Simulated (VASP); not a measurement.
# MnI2 in VASP: settings compared, part 2 of 2

VASP 6.6.1.

## 4. Relaxation of the atoms, PBE+D3, collinear spin, ferromagnetic start

INCAR

```
PREC = Accurate
ENCUT = 520
EDIFF = 1E-7
ISMEAR = -1
SIGMA = 0.05
LREAL = F
LASPH = T
NELM = 120
ALGO = Normal
ISIF = 2
LWAVE = F
LCHARG = F
ISPIN = 2
MAGMOM = 0 0 0 0 4 4
LORBIT = 11
LMAXMIX = 4
LDIPOL = T
IDIPOL = 3
DIPOL = 0.5 0.5 0.500
GGA = PE
IVDW = 11
IBRION = 2
NSW = 40
EDIFFG = -0.02
```

KPOINTS

```
regular mesh
0
Gamma
  5 5 1
```

POSCAR

```
MnI2
1.0
    4.1600018707      0.0000000000      0.0000000000
   -2.0800009353      3.6026672998      0.0000000000
    0.0000000000      0.0000000000     25.2300000000
I Mn
4 2
Selective dynamics
Direct
    0.6666666667      0.3333333334      0.2972651605  F F F
    0.3333333333      0.6666666666      0.4324217202  F F F
    0.6666666667      0.3333333334      0.5675782798  T T T
    0.3333333333      0.6666666666      0.7027348395  T T T
    0.0000000000      0.0000000000      0.3648434403  F F F
    0.0000000000      0.0000000000      0.6351565597  T T T
```

Potentials or basis: VASP PAW PBE potentials, release 64 (I, Mn_pv).

Launch:

```
$ cat potpaw_PBE.64/I/POTCAR potpaw_PBE.64/Mn_pv/POTCAR > POTCAR
$ mpirun -np 1 vasp_std > vasp.out
```

OUTCAR:

```text
PREC = Accurate
   ENCUT = 520
   EDIFF = 1E-7
   ISMEAR = -1
   LREAL = F
   LASPH = T
   NELM = 120
   ISIF = 2
   ISPIN = 2
   LORBIT = 11
   GGA = PE
   IVDW = 11
   IBRION = 2
   NSW = 40
   EDIFFG = -0.02
 IVDW          = 11

 ion  position               nearest neighbor table
   1  0.667  0.333  0.297-   5 2.95   5 2.95   5 2.95
   2  0.333  0.667  0.432-   5 2.95   5 2.95   5 2.95
   3  0.667  0.333  0.568-   6 2.95   6 2.95   6 2.95
   4  0.333  0.667  0.703-   6 2.95   6 2.95   6 2.95
   5  0.000  0.000  0.365-   1 2.95   1 2.95   1 2.95   2 2.95   2 2.95   2 2.95
   6  0.000  0.000  0.635-   4 2.95   4 2.95   4 2.95   3 2.95   3 2.95   3 2.95

[... 800 lines left out ...]

 Edisp (eV)   -1.18710

 E8    (eV) :    -0.8027

  FORCE on cell =-STRESS in cart. coord.  units (eV):
  Direction    XX          YY          ZZ          XY          YZ          ZX
  --------------------------------------------------------------------------------------
  -------------------------------------------------------------------------------------
  Total      -1.19402    -1.19402    -0.86370    -0.00000     0.00000    -0.00000
  in kB      -5.05925    -5.05925    -3.65963    -0.00000     0.00000    -0.00000
  external pressure =       -4.59 kB  Pullay stress =        0.00 kB
[... 21 lines left out ...]
  FREE ENERGIE OF THE ION-ELECTRON SYSTEM (eV)
  ---------------------------------------------------
  free  energy   TOTEN  =       -27.8915737963 eV

  energy  without entropy=      -27.8915710577  energy(sigma->0) =      -27.89157243

 reached required accuracy - stopping structural energy minimisation

 vacuum level on the upper side and lower side of the slab         4.916         4.894

 total charge

# of ion       s       p       d       tot
------------------------------------------
    1        1.509   2.780   0.016   4.305
    2        1.510   2.778   0.017   4.305
    3        1.509   2.787   0.019   4.315
    4        1.508   2.787   0.018   4.313
    5        0.202   6.130   4.904  11.236
    6        0.207   6.140   4.912  11.259
--------------------------------------------------
tot          6.446  23.402   9.885  39.733

 magnetization (x)

# of ion       s       p       d       tot
------------------------------------------
    1        0.008   0.082   0.004   0.095
    2        0.009   0.083   0.004   0.096
    3        0.009   0.086   0.005   0.100
    4        0.009   0.086   0.005   0.100
    5        0.039   0.025   4.327   4.392
    6        0.039   0.027   4.309   4.375
--------------------------------------------------
tot          0.113   0.389   8.656   9.158
```

CONTCAR:

```text
MnI2
   1.00000000000000
     4.1600018707000004    0.0000000000000000    0.0000000000000000
    -2.0800009353000002    3.6026672997999998    0.0000000000000000
     0.0000000000000000    0.0000000000000000   25.2300000000000004
  I               Mn
     4     2
Selective dynamics
Direct
     0.6666666667000030    0.3333333333999988    0.2972651604999967   F   F   F
     0.3333333332999970    0.6666666666000012    0.4324217201999971   F   F   F
     0.6666666667000030    0.3333333333999988    0.5701990194750667   T   T   T
     0.3333333332999970    0.6666666666000012    0.7006360984874537   T   T   T
     0.0000000000000000    0.0000000000000000    0.3648434402999996   F   F   F
     1.0000000000000000    0.0000000000000000    0.6351350496868358   T   T   T

  0.00000000E+00  0.00000000E+00  0.00000000E+00
  0.00000000E+00  0.00000000E+00  0.00000000E+00
  0.00000000E+00  0.00000000E+00  0.00000000E+00
  0.00000000E+00  0.00000000E+00  0.00000000E+00
  0.00000000E+00  0.00000000E+00  0.00000000E+00
  0.00000000E+00  0.00000000E+00  0.00000000E+00
```

Wall time 16 min (1 thread of AMD EPYC 7R13 (Zen 3), shared host); peak memory 0.64 GiB.

Results:

* Free energy: -27.8916 eV
* Energy gained by relaxing: 3.2 meV/atom
* Ionic steps: 5
* Band gap on the k mesh: 1.16 eV, indirect (least direct gap 1.33 eV)
* Net moment: 10.00 μB per cell
* Site moments: I +0.10; Mn +4.39, +4.38 μB
* Valence electrons inside the program's atomic spheres: I 4.30, 4.32, 4.31; Mn 11.24, 11.26
* Dispersion energy per atom: -0.198 eV

Step by step:
| step | energy change (eV) | largest force (eV/Å) | pressure (GPa) |
| --- | --- | --- | --- |
| 1 | 0.0000 | 0.3503 | -0.71 |
| 2 | -0.0084 | 0.3424 | -0.65 |
| 3 | -0.0192 | 0.3200 | -0.46 |
| 4 | -0.0192 | 0.3205 | -0.46 |
| 5 | -0.0193 | 0.3205 | -0.46 |

Final structure:
```
CELL_PARAMETERS angstrom
4.16000 0.00000 0.00000
-2.08000 3.60267 0.00000
0.00000 0.00000 25.23000
ATOMIC_POSITIONS crystal
I 0.66667 0.33333 0.29727
I 0.33333 0.66667 0.43242
I 0.66667 0.33333 0.57020
I 0.33333 0.66667 0.70064
Mn 0.00000 0.00000 0.36484
Mn 0.00000 0.00000 0.63514
```

Levels at points of the mesh, in eV from the valence-band top:
Spin up:
| k point | band 29 | band 30 | band 31 | band 32 | band 33 | band 34 | band 35 | band 36 |
| --- | --- | --- | --- | --- | --- | --- | --- | --- |
| (0.00, 0.00, 0.00) | -0.09 | -0.09 | 0.00 | 0.00 | 2.92 | 3.50 | 4.02 | 4.09 |
Spin down:
```tsv
k point	band 18	band 19	band 20	band 21	band 22	band 23	band 24	band 25	band 26	band 27
(0.00, 0.00, 0.00)	-1.08	-0.85	-0.85	-0.79	-0.79	1.41	1.41	1.42	1.42	1.50
```

Caveat: spin-orbit coupling is left out, which moves the levels of the heavy elements.

## 5. Summary

| level | gap on the mesh (eV) | moment (μB) |
| --- | --- | --- |
| PBE | 1.19 | 10.00 |
| PBE+D2 | 1.17 | 10.00 |
| PBE+D3 | 1.16 | 10.00 |

Alike in all rows: task relaxation of the atoms; potentials or basis VASP PAW PBE potentials, release 64 (I, Mn_pv); spin collinear, ferromagnetic start; cell atoms relaxed; k mesh 5 × 5 × 1; cutoff (eV) 520; smearing fermi-dirac 0.05 eV.

Caveats: spin-orbit coupling is left out, which moves the levels of the heavy elements; without dispersion, layers of such crystals drift apart on relaxing, which shifts levels and gaps (some runs); volumes and pressures include the vacuum (some runs).

Total energies depend on the potentials used, so only differences within one code and one set of settings carry meaning.
